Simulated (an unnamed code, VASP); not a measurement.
# Cross-check of CdO (Monteponite) between VASP and the unnamed code, part 2 of 2

One calculation is typed for both programs; each brings its own data sets and cutoff. How far apart do they land? The cell is taken from a series of VASP runs on this material, whose earlier steps may have relaxed, scaled or displaced it; both programs get it as it stands.

VASP 6.6.1 and the unnamed code.

So far: The starting structure; VASP: band structure, HSE06.

### 3. The unnamed code: band structure, HSE06

Level of this step: the unnamed code beside VASP: Kohn-Sham DFT, plane waves, HSE06 (unnamed code).

The unnamed code runs on its default PAW (the set named soft_2) files.

The same cell, functional, mesh and smearing now go to the unnamed code, which takes its cutoff from its data sets.

The input, input.yaml:

```yaml
crystal:
  lattice:
    - [0.0, 2.34765, 2.34765]
    - [2.34765, 0.0, 2.34765]
    - [2.34765, 2.34765, 0.0]
  atoms:
    - { symbol: Cd, position: [0.0, 0.0, 0.0] }
    - { symbol: O, position: [0.5, 0.5, 0.5] }
hamiltonian:
  xc: { exchange: pbe, correlation: pbe, exx: { coeff: 0.25, omega: 0.2 } }
  pseudopotentials: { kind: paw }
kpoints:
  mp_grid: { grid: [5, 5, 5] }
  band_path:
    path:
      - [0.0, 0.0, 0.0]
      - [0.5, 0.0, 0.5]
      - [0.5, 0.22222, 0.72222]
      - [0.40278, 0.34722, 0.75]
      - [0.125, 0.125, 0.25]
      - [0.27778, 0.27778, 0.27778]
      - [0.5, 0.5, 0.5]
      - [0.55556, 0.38889, 0.55556]
      - [0.58333, 0.25, 0.66667]
      - [0.5, 0.30556, 0.69444]
      - [0.48611, 0.48611, 0.52778]
      - [0.625, 0.25, 0.625]
      - [0.5, 0.0, 0.5]
    npoints: 1
scf:
  occupations: { method: gaussian, width: 0.03 }
  n_extra_bands: 7
output:
  forces: true
  stress: true
  eigenvalues: true
```

Launch:

```console
$ dft run input.yaml --threads 4 --pin off --max-ram 9216MiB --backend cpu --events-out ev --progress --plain --runs-dir out
```

Numbers of over 12 decimals in the logs are rounded to 6 here.

Output:

```text
Warning: output.stress: scf.convergence.dr2_threshold = 1e-7 eV (the SCF's general default) is looser than the 2e-10 eV advised for a printed stress (1e-10 eV for each atom of the cell: 2). What an SCF threshold leaves in a stress goes as its square root, and in the free energy as the threshold itself, and one threshold admits the most on a small cell: [figures from the program's tests cut] Set scf.convergence.dr2_threshold to 2e-10 eV or tighter. The threshold is an SCF's pass mark: one that does not reach it within its budget of iterations ends unconverged, or closes short of it on a stop that the run arms, and scf.convergence.dr2_threshold's page says what that costs each kind of run
Warning: output.stress: scf.exx.energy_threshold = 1e-6 eV is looser than the 2e-8 eV advised for a stress under a hybrid functional (1e-8 eV for each atom of the cell: 2). Every SCF of the exchange loop can meet its threshold on dr2 while the loop round them stops early: no threshold on dr2 bounds what that leaves in the stress. Set scf.exx.energy_threshold to 2e-8 eV or tighter. The threshold is the loop's pass mark: a loop that does not reach it within its budget of cycles ends unconverged, and scf.exx.energy_threshold's page has the law
scf.n_extra_bands = 7 over 13 filled bands (N_el = 26.0): the run solves 20 bands
Engine: dft, aarch64-unknown-linux-gnu
Pseudopotentials: kind: paw
Pseudopotential: Cd, paw, valence charge 20, recommended cutoff 420 eV (normal), Cd.paw
Pseudopotential: O, paw, valence charge 6, recommended cutoff 420 eV (normal), O.paw
Functional definition: unnamed
  parameter a_1 = 0.25
  parameter omega_1 = 0.2/angstrom
  exchange = pbe_x + (-a_1)*pbe_x_sr(omega_1) + a_1*exact_x_sr(omega_1)
  correlation = pbe_c
Crystal: 2 atoms, lattice volume = 25.878 Å³
Basis set: ecut = 420 eV, 531 PW (Γ), exchange–correlation on 48×48×48 points (8 copies of the dense FFT grid, shifted against one another)
Bands: 20, of which v1, the nominal top of the filled ones, is band 13 counted from 1 (12 counted from 0)
Symmetry: 48 space group operations
Space group: Fm-3m (ITA 225), of the structure as read, at distance tolerance 3.0e-5 Å
k-points: 10 of 125
Non-local potential: Cd, projectors of the file, l = 0: 3, l = 1: 2, l = 2: 2, l = 3: 1
Non-local potential: O, projectors of the file, l = 0: 2, l = 1: 2, l = 2: 1
PAW form: soft (Blöchl's): semilocal exchange-correlation on the pseudo side does not see the compensation charge
PAW frozen core: Cd, regenerated for the run's functional, and the local potential with it (the file was generated under x = pbe(κ = 0.804, μ = 0.219515), c = pbe(β = 0.066725))
PAW frozen core: O, regenerated for the run's functional, and the local potential with it (the file was generated under x = pbe(κ = 0.804, μ = 0.219515), c = pbe(β = 0.066725))
PAW one-centre angular grid: Cd, 590 points (default); XC on 64 Gauss nodes
PAW one-centre angular grid: O, 110 points (default); XC on 96 Gauss nodes
Initial density: superposition of atomic densities (neutral atoms: chi_scale 0, normalization atom), corrected by the library's trained network
Initial wavefunctions: pseudopotential atomic-orbital guess
Functional: x = pbe(κ = 0.804, μ = 0.219515), c = pbe(β = 0.066725), warm-up for x = pbe(κ = 0.804, μ = 0.219515) + 0.25 (exact − pbe) at short range (hse, ω = 0.2 Å⁻¹), c = pbe(β = 0.066725)
SCF iter   1: F=—  HF=-8821.410063 eV  |F-HF|=—  |Δ(HF+E_count)|=         —  Δρ=9.74e-4  dr2=9.17e-5  ethr=1.77e-3  ⟨swp⟩=9.0  Hψ=929  notcnv=0
preconditioner: auto → none  [insulator: Δε(μ)=2.112 eV  Ē_g=20.071 eV  σ=0.030 eV  W_gap=0.95  n_scr=14 (ndim 8)  ℏωp=31.0 eV  f_vac=0.000  D(μ)=1.63/eV (n_scr^D=14)]
SCF iter   2: F=—  HF=-8821.410191 eV  |F-HF|=—  |Δ(HF+E_count)|=   1.28e-4  Δρ=3.56e-4  dr2=1.00e-5  ethr=3.53e-7  ⟨swp⟩=4.4  Hψ=542  notcnv=0  defer=2
SCF iter   3: F=—  HF=-8821.410223 eV  |F-HF|=—  |Δ(HF+E_count)|=   3.21e-5  Δρ=1.57e-4  dr2=1.74e-6  ethr=3.85e-8  ⟨swp⟩=3.1  Hψ=355  notcnv=0  defer=1
iter 4 solved again at ethr=2.90e-11 eV; its pass at ethr=6.68e-9 eV (dr2=7.54e-9 eV) is discarded
SCF iter   4: F=-8821.410230 eV  HF=-8821.410230 eV  |F-HF|=1.18e-9  |Δ(HF+E_count)|=   7.72e-6  Δρ=9.25e-6  dr2=7.43e-9  ethr=2.90e-11  ⟨swp⟩=2.7  Hψ=768  notcnv=0  defer=1
SCF 1 converged in 4 iterations: F = -8821.410230 eV  dr2 = 7.43e-9
  greatest PAW one-centre occupation: 1.000 electrons in one spin orbital (limit 2), on the Cd atom at site 0 (counted from 0), in its partial waves of l = 1
Initial density: handed on by an earlier stage of this run
Initial wavefunctions: those handed on with the density
Functional: x = pbe(κ = 0.804, μ = 0.219515) + 0.25 (exact − pbe) at short range (hse, ω = 0.2 Å⁻¹), c = pbe(β = 0.066725)
Exchange kernel: α = 0.2500, screened, ω = 0.2000 Å⁻¹, Wigner–Seitz truncation, v(0) = 1109.0285 eV·Å³, q-mesh 5×5×5, nearest image of the exchange supercell L = 16.60 Å, pair-density grid 15×15×15, without the augmentation charges, whose exchange is taken in its separable form by FFT convolution over the k-point mesh (sized by the pseudopotential files, 20×20×20 at the most), smooth part of the exact exchange by density-matrix convolution
Frozen-core exchange: fock
iter 1 solved again at ethr=1.29e-4 eV; its pass at ethr=1.00e-1 eV (dr2=3.34e-2 eV) is discarded
SCF iter   1: F=—  HF=-8824.870215 eV  |F-HF|=—  |Δ(HF+E_count)|=         —  Δρ=1.20e-2  dr2=3.46e-2  ethr=1.29e-4  ⟨swp⟩=3.6  Hψ=876  notcnv=0
preconditioner: auto → none  [insulator: Δε(μ)=0.961 eV  Ē_g=22.681 eV  σ=0.030 eV  W_gap=1.00  n_scr=14 (ndim 8)  ℏωp=31.0 eV  f_vac=0.000  D(μ)=0.00/eV (n_scr^D=0)]
SCF iter   2: F=—  HF=-8824.861974 eV  |F-HF|=—  |Δ(HF+E_count)|=   8.24e-3  Δρ=7.30e-3  dr2=6.86e-3  ethr=1.21e-4  ⟨swp⟩=3.1  Hψ=449  notcnv=0
SCF iter   3: F=—  HF=-8824.874306 eV  |F-HF|=—  |Δ(HF+E_count)|=   1.23e-2  Δρ=3.63e-3  dr2=3.43e-3  ethr=2.03e-5  ⟨swp⟩=3.0  Hψ=425  notcnv=0  defer=1
SCF iter   4: F=—  HF=-8824.873393 eV  |F-HF|=—  |Δ(HF+E_count)|=   9.12e-4  Δρ=8.94e-4  dr2=1.92e-4  ethr=1.27e-5  ⟨swp⟩=2.5  Hψ=357  notcnv=0  defer=1
SCF iter   5: F=—  HF=-8824.873842 eV  |F-HF|=—  |Δ(HF+E_count)|=   4.49e-4  Δρ=1.05e-3  dr2=2.97e-4  ethr=3.50e-7  ⟨swp⟩=3.3  Hψ=400  notcnv=0
SCF iter   6: F=—  HF=-8824.873771 eV  |F-HF|=—  |Δ(HF+E_count)|=   7.12e-5  Δρ=3.25e-4  dr2=2.80e-5  ethr=3.50e-7  ⟨swp⟩=3.7  Hψ=387  notcnv=0
SCF iter   7: F=-8824.873763 eV  HF=-8824.873763 eV  |F-HF|=5.59e-7  |Δ(HF+E_count)|=   8.12e-6  Δρ=5.60e-5  dr2=9.52e-7  ethr=1.07e-7  ⟨swp⟩=2.7  Hψ=344  notcnv=0
SCF 2 stopped early in 7 iterations: F = -8824.873763 eV  dr2 = 9.52e-7
  greatest PAW one-centre occupation: 1.001 electrons in one spin orbital (limit 2), on the Cd atom at site 0 (counted from 0), in its partial waves of l = 1
hybrid outer 1: dexx = +1.449e-2 eV, tail = 3.54e-5 eV
Exchange kernel: α = 0.2500, screened, ω = 0.2000 Å⁻¹, Wigner–Seitz truncation, v(0) = 1109.0285 eV·Å³, q-mesh 5×5×5, nearest image of the exchange supercell L = 16.60 Å, pair-density grid 15×15×15, without the augmentation charges, whose exchange is taken in its separable form by FFT convolution over the k-point mesh (sized by the pseudopotential files, 20×20×20 at the most), smooth part of the exact exchange by density-matrix convolution
Frozen-core exchange: fock
SCF iter   1: F=—  HF=-8824.873712 eV  |F-HF|=—  |Δ(HF+E_count)|=         —  Δρ=6.93e-5  dr2=4.74e-7  ethr=6.81e-7  ⟨swp⟩=4.1  Hψ=498  notcnv=0
preconditioner: auto → none  [insulator: Δε(μ)=1.073 eV  Ē_g=22.629 eV  σ=0.030 eV  W_gap=1.00  n_scr=14 (ndim 8)  ℏωp=31.0 eV  f_vac=0.006  D(μ)=0.00/eV (n_scr^D=0)]
SCF iter   2: F=—  HF=-8824.873713 eV  |F-HF|=—  |Δ(HF+E_count)|=   3.23e-7  Δρ=4.46e-5  dr2=2.23e-7  ethr=1.59e-9  ⟨swp⟩=4.0  Hψ=444  notcnv=0
SCF iter   3: F=—  HF=-8824.873713 eV  |F-HF|=—  |Δ(HF+E_count)|=   5.58e-8  Δρ=1.44e-5  dr2=1.26e-8  ethr=7.56e-10  ⟨swp⟩=3.0  Hψ=369  notcnv=0
SCF iter   4: F=-8824.873713 eV  HF=-8824.873713 eV  |F-HF|=6.00e-11  |Δ(HF+E_count)|=   2.03e-9  Δρ=8.98e-7  dr2=1.63e-9  ethr=4.28e-11  ⟨swp⟩=3.2  Hψ=410  notcnv=0  defer=1
SCF 3 converged in 4 iterations: F = -8824.873713 eV  dr2 = 1.63e-9
  Residual-converged pass: ⟨swp⟩=3.0  Hψ=364  notcnv=0  max |occ|·‖R‖ = 2.4e-6 eV (tolerance 2.4e-6 eV)  dr2=1.62e-9  dr2_onsite=1.84e-11  max |Δocc| = 2.2e-147
hybrid outer 2: dexx = +3.511e-7 eV, tail = 2.51e-8 eV, Δε = 3.03e-3 eV (about 9.52e-5 eV left of the loop's levels)
NSCF: frozen V_eff on 13 k-points
hybrid SCF converged: 2 outer / 11 inner (+4 warm-up), last move |dexx| = 3.51e-7 eV, tail = 2.51e-8 eV
Stability not checked: this state was not tested for a lower state beside it, because the functional holds exact exchange (a hybrid, or Hartree-Fock), whose exchange loop this test does not read (fock_operator; see scf.lower_state_search)
Free energy (F): -8824.873713 eV
Frozen-core exchange: fock
Harris-Foulkes:  -8824.873713 eV  (|F-HF|=6.00e-11)
Internal energy: -8824.873713 eV  (E = F + TS)
E sigma→0 (E₀):  -8824.873713 eV
Fermi energy:    12.108860 eV
--- Per-component energies (eV) ---
  E_band       = -419.859092
  E_kinetic    = 681.984356
  E_local      = -3034.994292  (includes V_loc(G=0)·N_el)
  E_nonlocal   = 83.691013
  E_hartree    = 1409.646871
  E_xc         = -199.682639
  E_vxc        = -249.764163  (∫ρ·V_xc dr)
  E_exx        = -108.128757  (= α·E_x^exact, valence–valence)
  E_paw        = -4190.434408  (= ΣΔE_a)
  E_vpaw       = -503.815108  (= ΣTr[D̂ρ^β])
  E_aug_tail   = 0.002374  (compensation charges beyond the density's cutoff)
  E_ewald      = -3466.329466
  E_core_change = -0.628759  (= ΣΔE_core)
  E_smearing   = -0.000000  (= −TS)
  E_closure    = -0.000006  (closes the sum)
  Σ components = -8824.873713   (vs F -8824.873713, Δ=0.00e0)
--- Forces (eV/Å), atoms counted from 1 ---
  atom   1  Cd    -0.00000000     0.00000000     0.00000000
  atom   2  O      0.00000000    -0.00000000     0.00000000
  max |Σ_I F_I| component: 1.62e-29 eV/Å
--- Stress (GPa, compression-positive) ---
        0.941263      -0.000000      -0.000000
        0.000000       0.941263       0.000000
        0.000000       0.000000       0.941263
  P = ⅓ Tr σ = 0.9413 GPa (9.413 kbar)
--- Band table (eV; the first three rows and the last of 10) ---
  k-point 0: bands = [... 9 lower, 4.4030, 10.3029, 10.3029, 10.3029, 12.6440, 27.7981, 30.5187, 30.5187, ... 3 higher]
  k-point 1: bands = [... 9 lower, 4.3747, 8.5389, 10.8050, 10.8050, 15.0417, 24.7170, 28.2815, 28.2815, ... 3 higher]
  k-point 2: bands = [... 9 lower, 4.6499, 7.6268, 11.5714, 11.5714, 17.3125, 21.4996, 25.7797, 25.7797, ... 3 higher]
  k-point 9: bands = [... 9 lower, 4.8648, 8.1474, 8.9646, 10.3267, 19.4005, 21.6412, 22.7449, 25.4691, ... 3 higher]
```

Wall time 11 s (4 threads of Arm Neoverse V2, shared host); peak memory 0.62 GiB; 38 s of CPU time.

Reading the cycles: dr2 is the Hartree energy of the density residual (eV), the measure of convergence; HF is the Harris–Foulkes estimate of the energy, which meets the free energy F at convergence.

### 4. Side by side

Known differences besides the potentials themselves: exact exchange at q = 0 is treated differently, which shows on coarse meshes; VASP keeps PBE cores, the unnamed code makes them for the functional; the data sets hold 26 valence electrons in the unnamed code (default PAW (the set named soft_2) files) and 18 in VASP; the cutoff is 420 eV in the unnamed code and 460 eV in VASP; VASP takes a coarser grid for exact exchange (PRECFOCK = Fast). Total energies have different zeros and are not compared.

Compared:

```csv
quantity,unnamed code,VASP,difference
gap over the path points (eV),0.944,0.917,+0.027
```

Levels at points of the path, from each program's valence-band top (eV; 4 filled, then empty):

```csv
k (reciprocal lattice),unnamed code,VASP
0.000 0.000 0.000,-7.30 -1.40 -1.40 -1.40 0.94,-7.26 -1.36 -1.36 -1.36 0.92
0.500 0.000 0.500,-6.55 -4.60 -2.46 -2.46 5.68,-6.51 -4.61 -2.45 -2.45 5.65
0.500 0.222 0.722,-6.67 -3.40 -3.06 -1.95 7.82,-6.63 -3.40 -3.06 -1.94 7.80
0.403 0.347 0.750,-6.82 -3.63 -3.04 -1.43 7.36,-6.79 -3.64 -3.04 -1.42 7.35
0.125 0.125 0.250,-7.21 -2.95 -1.54 -0.64 3.52,-7.17 -2.95 -1.52 -0.62 3.51
0.278 0.278 0.278,-7.21 -3.71 -0.56 -0.56 4.43,-7.17 -3.71 -0.55 -0.55 4.42
0.500 0.500 0.500,-7.00 -4.12 0.00 0.00 5.90,-6.96 -4.13 0.00 0.00 5.91
0.556 0.389 0.556,-7.00 -4.01 -1.17 -0.37 7.23,-6.96 -4.02 -1.18 -0.36 7.25
0.583 0.250 0.667,-6.80 -3.60 -3.04 -1.50 7.45,-6.76 -3.61 -3.04 -1.50 7.43
0.500 0.306 0.694,-6.80 -3.51 -2.85 -1.51 8.10,-6.77 -3.51 -2.85 -1.50 8.09
```

Among the levels compared at these points, filled levels agree within 41 meV and empty ones within 28 meV.

### 5. The unnamed code: band structure, PBE0

Levels along a path test the potential and the projectors away from the mesh points.

The cell is taken from a series of VASP runs on this material, whose earlier steps may have relaxed, scaled or displaced it; both programs get it as it stands.

input.yaml, as its differences from that of step 3:

```diff
@@ -9,3 +9,3 @@
 hamiltonian:
-  xc: { exchange: pbe, correlation: pbe, exx: { coeff: 0.25, omega: 0.2 } }
+  xc: pbe0
   pseudopotentials: { kind: paw }
```

Output:

```text
[...]
Crystal: 2 atoms, lattice volume = 25.878 Å³
Basis set: ecut = 420 eV, 531 PW (Γ), exchange–correlation on 48×48×48 points (8 copies of the dense FFT grid, shifted against one another)
Bands: 20, of which v1, the nominal top of the filled ones, is band 13 counted from 1 (12 counted from 0)
Symmetry: 48 space group operations
[...]
k-points: 10 of 125
[...]
--- Band table (eV; the first three rows and the last of 10) ---
  k-point 0: bands = [... 9 lower, 3.9997, 9.9343, 9.9343, 9.9343, 12.9344, 28.1416, 30.8935, 30.8935, ... 3 higher]
  k-point 1: bands = [... 9 lower, 3.9721, 8.1439, 10.4324, 10.4324, 15.3711, 25.0756, 28.6484, 28.6484, ... 3 higher]
  k-point 2: bands = [... 9 lower, 4.2495, 7.2258, 11.1964, 11.1964, 17.6488, 21.8737, 26.1407, 26.1407, ... 3 higher]
  k-point 9: bands = [... 9 lower, 4.4635, 7.7466, 8.5713, 9.9410, 19.7679, 22.0002, 23.1042, 25.8355, ... 3 higher]
[key lines of the parts left out:]
Free energy (F): -8824.313528 eV
Fermi energy:    12.066479 eV
P = ⅓ Tr σ = 0.8548 GPa (8.548 kbar)
```

Wall time 10 s (4 threads); peak memory 0.62 GiB.

### 6. VASP: band structure, PBE0

The same cell, functional, mesh and smearing now go to VASP, with its own data sets and cutoff.

The run reads the wave functions of an earlier VASP run, which isn't shown here.

The input, INCAR:

```
SYSTEM = CdO
PREC = Accurate
ENCUT = 460
EDIFF = 1E-06
NELM = 100
ISMEAR = 0
SIGMA = 0.03
LREAL = .FALSE.
ALGO = Normal
LHFCALC = .TRUE.
AEXX = 0.25
GGA = PE
LASPH = .TRUE.
NBANDS = 15
PRECFOCK = Fast
HFRCUT = -1
LORBIT = 11
LWAVE = .FALSE.
LCHARG = .FALSE.
KPAR = 4
```

The input, POSCAR:

```
CdO
1.0
    0.0000000000      2.3476500000      2.3476500000
    2.3476500000      0.0000000000      2.3476500000
    2.3476500000      2.3476500000      0.0000000000
Cd O
1 1
Direct
    0.0000000000      0.0000000000      0.0000000000
    0.5000000000      0.5000000000      0.5000000000
```

The input, KPOINTS:

```
Automatic mesh
0
Gamma
5 5 5
0 0 0
```

The input, KPOINTS_OPT:

```
Line mode
10
Line-mode
Reciprocal
  0.00000000   0.00000000   0.00000000 GAMMA
  0.50000000   0.00000000   0.50000000 X

  0.50000000   0.00000000   0.50000000 X
  0.50000000   0.25000000   0.75000000 W

  0.50000000   0.25000000   0.75000000 W
  0.37500000   0.37500000   0.75000000 K

  0.37500000   0.37500000   0.75000000 K
  0.00000000   0.00000000   0.00000000 GAMMA

  0.00000000   0.00000000   0.00000000 GAMMA
  0.50000000   0.50000000   0.50000000 L

  0.50000000   0.50000000   0.50000000 L
  0.62500000   0.25000000   0.62500000 U

  0.62500000   0.25000000   0.62500000 U
  0.50000000   0.25000000   0.75000000 W

  0.50000000   0.25000000   0.75000000 W
  0.50000000   0.50000000   0.50000000 L

  0.50000000   0.50000000   0.50000000 L
  0.37500000   0.37500000   0.75000000 K

  0.62500000   0.25000000   0.62500000 U
  0.50000000   0.00000000   0.50000000 X
```

Potentials, in the order of the species: Cd and O (PBE family, release 64).

Launch:

```console
$ mpirun -np 4 vasp_std
```

Output:

```text
[banner, memory and clock lines left out]
running    4 mpi-ranks, on    1 nodes
[...]
LDA part: xc-table for (Slater+PW92), standard interpolation
 found WAVECAR, reading the header
 POSCAR, INCAR and KPOINTS ok, starting setup
[...]
HFRCUT set to (new)   9.174530
 reading WAVECAR
 the WAVECAR file was read successfully
 initial charge from wavefunction
 entering main loop
       N       E                     dE             d eps       ncg     rms          rms(c)
DAV:   1    -0.106106707923E+02   -0.10611E+02   -0.96342E-01   307   0.129E+01    0.255E+00
DAV:   2    -0.105873214517E+02    0.23349E-01   -0.11056E-01   307   0.369E+00    0.131E+00
DAV:   3    -0.105781352479E+02    0.91862E-02   -0.34300E-02   321   0.203E+00    0.729E-01
DAV:   4    -0.105779177038E+02    0.21754E-03   -0.29936E-03   356   0.908E-01    0.423E-01
[...]
DAV:   9    -0.105773772229E+02    0.33799E-05   -0.17071E-06   247   0.162E-02    0.323E-02
DAV:  10    -0.105773760549E+02    0.11680E-05   -0.70893E-07   150   0.916E-03    0.194E-02
DAV:  11    -0.105773756426E+02    0.41224E-06   -0.15061E-07   150   0.445E-03
   1 F= -.10577376E+02 E0= -.10577376E+02  d E =-.277281E-25
 Start KPOINTS_OPT (optional k-point list driver)
k-point batch [1-10\100]
       N       E                     dE             ncg
DAV:   1     0.346745203999E+03   -0.33822E+04      308
DAV:   2    -0.107190443973E+04   -0.14186E+04      335
DAV:   3    -0.112490479687E+04   -0.53000E+02      370
DAV:   4    -0.112537821259E+04   -0.47342E+00      412
DAV:   5    -0.112537965471E+04   -0.14421E-02      398
DAV:   6    -0.112537965919E+04   -0.44784E-05      398
DAV:   7    -0.112537965920E+04   -0.17264E-07      318
[...]
k-point batch [91-100\100]
       N       E                     dE             ncg
DAV:   1     0.356927766221E+03   -0.75614E+04      300
DAV:   2    -0.109358200744E+04   -0.14505E+04      356
DAV:   3    -0.114631874789E+04   -0.52737E+02      356
DAV:   4    -0.114673600470E+04   -0.41726E+00      384
DAV:   5    -0.114673723993E+04   -0.12352E-02      398
DAV:   6    -0.114673724397E+04   -0.40381E-05      391
DAV:   7    -0.114673724399E+04   -0.15018E-07      311
```

From OUTCAR (step 6):

```text
 POSITION                                       TOTAL-FORCE (eV/Angst)
 -----------------------------------------------------------------------------------
      0.00000      0.00000      0.00000         0.000000     -0.000000     -0.000000
      2.34765      2.34765      2.34765        -0.000000      0.000000      0.000000
 -----------------------------------------------------------------------------------
    total drift:                                0.000000      0.000000      0.000000

  FREE ENERGIE OF THE ION-ELECTRON SYSTEM (eV)
  ---------------------------------------------------
  free  energy   TOTEN  =       -10.5773756426 eV

  energy  without entropy=      -10.5773756426  energy(sigma->0) =      -10.57737564

[... 2 parts as in an earlier step ...]

[... 1 further part left out ...]
[key lines of the parts left out:]
E-fermi :   0.7373
```

### 7. Comparison

The two programs side by side:

```csv
quantity,unnamed code,VASP,difference
gap over the path points (eV),1.605,1.584,+0.021
```

Levels at points of the path, from each program's valence-band top (eV; 4 filled, then empty):

```csv
k (reciprocal lattice),unnamed code,VASP
0.000 0.000 0.000,-7.33 -1.40 -1.40 -1.40 1.60,-7.29 -1.36 -1.36 -1.36 1.58
0.500 0.000 0.500,-6.58 -4.63 -2.48 -2.48 6.39,-6.54 -4.64 -2.46 -2.46 6.37
0.500 0.222 0.722,-6.70 -3.43 -3.08 -1.97 8.55,-6.66 -3.43 -3.08 -1.97 8.54
0.403 0.347 0.750,-6.85 -3.66 -3.07 -1.44 8.10,-6.81 -3.67 -3.07 -1.44 8.08
0.125 0.125 0.250,-7.24 -2.98 -1.55 -0.64 4.22,-7.19 -2.97 -1.52 -0.62 4.21
0.278 0.278 0.278,-7.24 -3.74 -0.57 -0.57 5.15,-7.20 -3.73 -0.55 -0.55 5.14
0.500 0.500 0.500,-7.03 -4.16 0.00 0.00 6.60,-6.99 -4.16 0.00 0.00 6.62
0.556 0.389 0.556,-7.03 -4.05 -1.19 -0.37 7.94,-6.98 -4.05 -1.18 -0.37 7.96
0.583 0.250 0.667,-6.83 -3.63 -3.06 -1.52 8.18,-6.79 -3.64 -3.06 -1.51 8.16
0.500 0.306 0.694,-6.83 -3.54 -2.88 -1.52 8.84,-6.79 -3.54 -2.88 -1.52 8.83
```

Among the levels compared at these points, filled levels agree within 45 meV and empty ones within 28 meV.

### 8. Results

```yaml
difference_in_gap_over_the_path_points_band_structure_hse06: 0.027 eV
difference_in_gap_over_the_path_points_band_structure_pbe0: 0.021 eV
```

What this shows: The difference in gap over the path points is 0.027 eV (band structure, HSE06), within the 0.08 eV picked in this series as the mark of a large difference. How closely two codes agree says nothing of how well the functional describes the real material.

[Lines on the potential files, build, host, timing and source positions are cut from VASP's logs without a mark.]

[Logs are printed without paths, hosts, clocks, repeated set-up lines and the standing remarks that a program may print on its own settings, such as how far it seeks lower states.]

[Hosts, paths, dates, database ids (printed as entryN), source tags and the programs' standing remarks are cut or masked in the printed files.]
